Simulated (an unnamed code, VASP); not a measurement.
# Cross-check of LaB6 between VASP and the unnamed code, part 2 of 2

Aim: how closely do two programs agree when they are given the same cell, functional and k mesh? The cell is taken from a series of runs on this material, whose earlier steps may have relaxed, scaled, displaced or heated it; both programs get it as it stands.

VASP 6.6.1 and the unnamed code.

So far: The starting structure; VASP: relaxation of cell and atoms, r2SCAN.

### 3. The unnamed code: relaxation of cell and atoms, r2SCAN

Level of this step: the unnamed code beside VASP: Kohn-Sham DFT, plane waves, r2SCAN (unnamed code).

The unnamed code runs on its PAW soft_1 files.

The same cell, functional, mesh and smearing now go to the unnamed code, which takes its cutoff from its data sets.

The input, input.yaml:

```yaml
crystal:
  lattice:
    - [4.1546086034, 0.0, 0.0]
    - [0.0, 4.1546086034, 0.0]
    - [0.0, 0.0, 4.1546086034]
  atoms:
    - { symbol: La, position: [0.0, 0.0, 0.0] }
    - { symbol: B, position: [0.1997557162, 0.5, 0.5] }
    - { symbol: B, position: [0.5, 0.1997557162, 0.5] }
    - { symbol: B, position: [0.8002442838, 0.5, 0.5] }
    - { symbol: B, position: [0.5, 0.8002442838, 0.5] }
    - { symbol: B, position: [0.5, 0.5, 0.1997557162] }
    - { symbol: B, position: [0.5, 0.5, 0.8002442838] }
kpoints:
  mp_grid: { grid: [6, 6, 6] }
hamiltonian:
  xc: r2scan
  pseudopotentials: { kind: paw, paw: { folder: soft_1 } }
scf:
  occupations: { method: methfessel_paxton, width: 0.2 }
output:
  forces: true
  stress: true
  eigenvalues: true
relax:
  adjacent_minimum: "off"
  f_tol: 0.001
  max_steps: 60
  cell: { stress_tol: 0.01 }
```

Started as:

```console
$ dft run input.yaml --threads 8 --pin off --max-ram 20480MiB --backend cpu --events-out ev --progress --plain --runs-dir out
```

Numbers of over 12 decimals in the logs are rounded to 6 here.

Output:

```text
Engine: dft, aarch64-unknown-linux-gnu
Pseudopotentials: kind: paw
Pseudopotential: La, paw, valence charge 11, recommended cutoff 500 eV (meta_gga), soft_1/La.paw
Pseudopotential: B, paw, valence charge 3, recommended cutoff 500 eV (meta_gga), soft_1/B.paw
Functional definition: r2SCAN
  parameter k0 = 0.174
  parameter k1 = 0.065
  parameter a1 = 4.9479
  exchange = r2scan_x(k0 = k0, k1 = k1, a1 = a1)
  correlation = r2scan_c
Crystal: 7 atoms, lattice volume = 71.712 Å³
Basis set: ecut = 500 eV, 1839 PW (Γ), exchange–correlation on 128×128×128 points (64 copies of the dense FFT grid, shifted against one another)
Bands: 22, of which v1, the nominal top of the filled ones, is band 15 counted from 1 (14 counted from 0)
Symmetry: 48 space group operations
Space group: Pm-3m (ITA 221), of the structure as read, at distance tolerance 4.2e-5 Å
k-points: 20 of 216
Non-local potential: La, projectors of the file, l = 0: 3, l = 1: 2, l = 2: 2, l = 3: 3
Non-local potential: B, projectors of the file, l = 0: 2, l = 1: 2, l = 2: 1
PAW form: soft (Blöchl's): semilocal exchange-correlation on the pseudo side does not see the compensation charge
PAW frozen core: La, regenerated for the run's functional (the file was generated under x = pbe(κ = 0.804, μ = 0.219515), c = pbe(β = 0.066725))
PAW frozen core: B, regenerated for the run's functional (the file was generated under x = pbe(κ = 0.804, μ = 0.219515), c = pbe(β = 0.066725))
PAW one-centre angular grid: La, 974 points (default); XC on 160 Gauss nodes
PAW one-centre angular grid: B, 302 points (default); XC on 223 of its mesh's 2233 points in the sphere
Initial density: superposition of atomic densities (chi_scale 0.1, normalization cell, long waves kept (reshape's long-wave potential 0.00 eV rms))
Initial wavefunctions: pseudopotential atomic-orbital guess
Functional: x = r2scan, c = r2scan; τ floored in thin density (d = 2e-4 eV/Å³)
SCF iter   1: F=—  HF=-7210.115345 eV  |F-HF|=—  |Δ(HF+E_count)|=         —  Δρ=6.86e-2  dr2=6.80e0  dr2_τ=1.22e0  ethr=3.10e-3  ⟨swp⟩=5.2  Hψ=2114  notcnv=0
preconditioner: auto → Kerker (q_TF=auto, 2.346 Å⁻¹)  [metal: Δε(μ)=0.095 eV  Ē_g=12.864 eV  σ=0.200 eV  W_gap=0.38  n_scr=18 (ndim 8)  ℏωp=22.8 eV  f_vac=0.000  D(μ)=1.12/eV (n_scr^D=6)]
SCF iter   2: F=—  HF=-7209.210639 eV  |F-HF|=—  |Δ(HF+E_count)|=   9.05e-1  S|Δr|=    0.00e0  Δρ=4.17e-2  dr2=2.76e0  dr2_τ=1.16e-2  ethr=3.10e-3  ⟨swp⟩=3.4  Hψ=1006  notcnv=0  defer=22
SCF iter   3: F=—  HF=-7208.572163 eV  |F-HF|=—  |Δ(HF+E_count)|=   6.38e-1  S|Δr|=    0.00e0  Δρ=7.35e-3  dr2=3.10e-2  dr2_τ=1.70e-3  ethr=3.10e-3  ⟨swp⟩=4.5  Hψ=1129  notcnv=0  defer=24
SCF iter   4: F=—  HF=-7208.587280 eV  |F-HF|=—  |Δ(HF+E_count)|=   1.51e-2  S|Δr|=    0.00e0  Δρ=2.98e-3  dr2=1.36e-2  dr2_τ=5.33e-4  ethr=1.07e-4  ⟨swp⟩=2.5  Hψ=1016  notcnv=0  defer=24
SCF iter   5: F=—  HF=-7208.584971 eV  |F-HF|=—  |Δ(HF+E_count)|=   2.31e-3  S|Δr|=    0.00e0  Δρ=1.00e-3  dr2=9.43e-4  dr2_τ=7.66e-6  ethr=4.68e-5  ⟨swp⟩=3.0  Hψ=826  notcnv=0  defer=24
SCF iter   6: F=—  HF=-7208.585246 eV  |F-HF|=—  |Δ(HF+E_count)|=   2.75e-4  S|Δr|=    0.00e0  Δρ=1.24e-4  dr2=9.12e-6  dr2_τ=8.35e-7  ethr=3.25e-6  ⟨swp⟩=2.4  Hψ=693  notcnv=0  defer=24
SCF iter   7: F=—  HF=-7208.585261 eV  |F-HF|=—  |Δ(HF+E_count)|=   1.54e-5  S|Δr|=    0.00e0  Δρ=3.53e-5  dr2=1.46e-6  dr2_τ=2.83e-8  ethr=3.15e-8  ⟨swp⟩=2.0  Hψ=723  notcnv=0  defer=24
SCF iter   8: F=-7208.585262 eV  HF=-7208.585262 eV  |F-HF|=3.46e-9  |Δ(HF+E_count)|=   2.14e-7  S|Δr|=    0.00e0  Δρ=5.49e-6  dr2=2.87e-8  dr2_τ=2.76e-10  ethr=3.45e-10  ⟨swp⟩=11.1  Hψ=2969  notcnv=0
SCF 1 converged in 8 iterations: F = -7208.585262 eV  dr2 = 2.87e-8
  greatest PAW one-centre occupation: 0.965 electrons in one spin orbital (limit 2), on the La atom at site 0 (counted from 0), in its partial waves of l = 0
relax step   1: F+E_penalty+E_count = -7208.58526156 eV  Δ(F+E_penalty+E_count) = +0.000e0 eV  max|allowed force component| = 6.408e-2 eV/Å  Δτ_max = 0.0000 Å  P = -0.382 GPa  Ω = 71.712 Å³  (8 SCF iters, dr2 threshold 1.00e-7 eV, accepted)
[...]
relax step   2: F+E_penalty+E_count = -7208.58550952 eV  Δ(F+E_penalty+E_count) = -2.480e-4 eV  max|allowed force component| = 3.989e-2 eV/Å  Δτ_max = 0.0003 Å  P = -0.153 GPa  Ω = 71.628 Å³  energy of the carried Pulay correction = +7.906e-6 eV  (3 SCF iters, dr2 threshold 3.64e-7 eV, accepted)
[...]
relax step   3: F+E_penalty+E_count = -7208.58560730 eV  Δ(F+E_penalty+E_count) = -9.777e-5 eV  max|allowed force component| = 4.263e-3 eV/Å  Δτ_max = 0.0007 Å  P = -0.016 GPa  Ω = 71.586 Å³  energy of the carried Pulay correction = +1.182e-5 eV  (4 SCF iters, dr2 threshold 9.95e-8 eV, accepted)
[...]
relax step   4: F+E_penalty+E_count = -7208.58560937 eV  Δ(F+E_penalty+E_count) = -2.071e-6 eV  max|allowed force component| = 3.434e-5 eV/Å  Δτ_max = 0.0001 Å  P = +0.000 GPa  Ω = 71.579 Å³  energy of the carried Pulay correction = +1.254e-5 eV  (4 SCF iters, dr2 threshold 1.14e-9 eV, accepted)
[...]
relax step   5: F+E_penalty+E_count = -7208.58560189 eV  Δ(F+E_penalty+E_count) = +7.474e-6 eV  max|allowed force component| = 4.180e-5 eV/Å  Δτ_max = 0.0000 Å  P = +0.000 GPa  Ω = 71.579 Å³  stress off target by 3.05e-5 GPa  SCF on the basis re-selected at this cell (its energy is not comparable with the rows above)  (5 SCF iters)
basis re-selected at this cell: Δ(F+E_penalty+E_count) = +7.474e-6 eV, ΔP = +0.000 GPa vs the last step (what re-selecting the basis moved, of the pressure what is left beyond the Pulay correction that the steps carried, after the strain that the cell walked since its last selection, with what the two solves' SCF thresholds leave and, on support functions, any second-order correction that the steps lacked; it is no m [...]
SCF converged after 5 iterations
Stability not checked: this state was not tested for a lower state beside it, because cold or Methfessel-Paxton smearing, or corrected tetrahedra, fill the levels in a way that the test cannot read (fill_not_monotonic; see scf.lower_state_search)
Free energy (F): -7208.585602 eV
Harris-Foulkes:  -7208.585602 eV  (|F-HF|=1.82e-12)
Internal energy: -7208.582768 eV  (E = F + TS)
E sigma→0 (E₀):  -7208.584893 eV
Entropy (-TS):   -0.002834 eV (-0.405 meV/atom)
Fermi energy:    12.338625 eV
--- Per-component energies (eV) ---
  E_band       = 34.804577
  E_kinetic    = 487.817080
  E_local      = -348.124551  (includes V_loc(G=0)·N_el)
  E_nonlocal   = 133.571659
  E_hartree    = 121.440214
  E_xc         = -329.237566
  E_vxc        = -410.349252  (∫ρ·V_xc dr)
  E_paw        = -5918.016114  (= ΣΔE_a)
  E_vpaw       = -90.643895  (= ΣTr[D̂ρ^β])
  E_aug_tail   = 0.000003  (compensation charges beyond the density's cutoff)
  E_vtau       = 19.653104  (kinetic-family band-sum trace: ∫τ·v_τ [+ j·A + Jᵃ·Aᵃ] dr)
  E_ewald      = -1355.991062
  E_core_change = -0.042430  (= ΣΔE_core)
  E_smearing   = -0.002834  (= −TS)
  E_closure    = 0.000000  (closes the sum)
  Σ components = -7208.585602   (vs F -7208.585602, Δ=0.00e0)
--- Forces (eV/Å), atoms counted from 1 ---
  atom   1  La     0.00000000     0.00000000     0.00000000
  atom   2  B     -0.00004180    -0.00000000     0.00000000
  atom   3  B     -0.00000000    -0.00004180     0.00000000
  atom   4  B      0.00004180     0.00000000    -0.00000000
  atom   5  B      0.00000000     0.00004180    -0.00000000
  atom   6  B      0.00000000     0.00000000    -0.00004180
  atom   7  B     -0.00000000    -0.00000000     0.00004180
  max |Σ_I F_I| component: 8.10e-18 eV/Å
--- Stress (GPa, compression-positive) ---
        0.000031      -0.000000      -0.000000
       -0.000000       0.000031      -0.000000
       -0.000000      -0.000000       0.000031
  P = ⅓ Tr σ = 0.0000 GPa (0.000 kbar)
--- Band table (eV; the first three rows and the last of 20) ---
  k-point 0: bands = [... 11 lower, 10.2768, 10.2768, 10.2768, 12.5154, 12.5154, 12.5154, 13.9084, 13.9084, ... 3 higher]
  k-point 1: bands = [... 11 lower, 9.5930, 9.5930, 10.3667, 11.4473, 13.2698, 13.2698, 13.9920, 14.3418, ... 3 higher]
  k-point 2: bands = [... 11 lower, 8.8227, 8.8227, 10.2284, 10.5655, 13.8685, 13.8685, 13.9923, 14.4747, ... 3 higher]
  k-point 19: bands = [... 11 lower, 9.7185, 9.7185, 9.7185, 13.8921, 14.2127, 14.2127, 14.2127, 14.2385, ... 3 higher]
--- Relaxed structure (4 steps of the walk, 4 accepted, 1 SCFs on fresh bases) ---
  F+E_penalty+E_count = -7208.58560189 eV   max|allowed force component| = 4.180e-5 eV/Å   (the final SCF, on the basis selected at the relaxed cell)
  cell:  # Å, volume = 71.5789 Å³
    - [4.152041, 0, 0]
    - [0, 4.152041, 0]
    - [0, 0.0, 4.152041]
  atoms:
    - { symbol: La, position: [0, 0, 0] }
    - { symbol: B, position: [0.199977, 0.5, 0.5] }
    - { symbol: B, position: [0.5, 0.199977, 0.5] }
    - { symbol: B, position: [0.800023, 0.5, 0.5] }
    - { symbol: B, position: [0.5, 0.800023, 0.5] }
    - { symbol: B, position: [0.5, 0.5, 0.199977] }
    - { symbol: B, position: [0.5, 0.5, 0.800023] }
```

Elapsed: 3.7 s, on 8 threads of Arm Neoverse V2, shared host; peak memory 0.59 GiB.

Reading the cycles: dr2 is the Hartree energy of the density residual (eV), the measure of convergence; HF is the Harris–Foulkes estimate of the energy, which meets the free energy F at convergence.

### 4. Side by side

Known differences besides the potentials themselves: VASP keeps PBE cores, the unnamed code makes them for the functional; the cutoff is 500 eV in the unnamed code and 550 eV in VASP; the unnamed code adds a Pulay correction to the stress that steers its cell, VASP none. Total energies have different zeros and are not compared.

Both answers:

```csv
quantity,unnamed code,VASP,difference
volume (Å³),71.58,71.58,+0.00 %
"edge a after relaxation, in the typed setting (Å)",4.152,4.152,+0.00 %
```

### 5. Results

| Item | Value |
| --- | --- |
| difference in volume (relaxation of cell and atoms, r2SCAN) | 0.0032 % |

**Reading.** The difference in volume is 0.0032 % (relaxation of cell and atoms, r2SCAN), within the 1.2 % picked in this series as the mark of a large difference, as far as the stopping tolerances let one tell. 2 further pairs of this series are not shown here. Such differences can come from data sets, numerical settings and the points named under the comparisons, not from the functional's error against experiment.

[Lines on the potential files, build, host, timing and source positions are cut from VASP's logs without a mark.]

[Logs are printed without paths, hosts, clocks, repeated set-up lines and the standing remarks that a program may print on its own settings, such as how far it seeks lower states.]

[Hosts, paths, dates, database ids (printed as entryN), source tags and the programs' standing remarks are cut or masked in the printed files.]

[VASP runs that did not converge can be left out without a line of their own.]
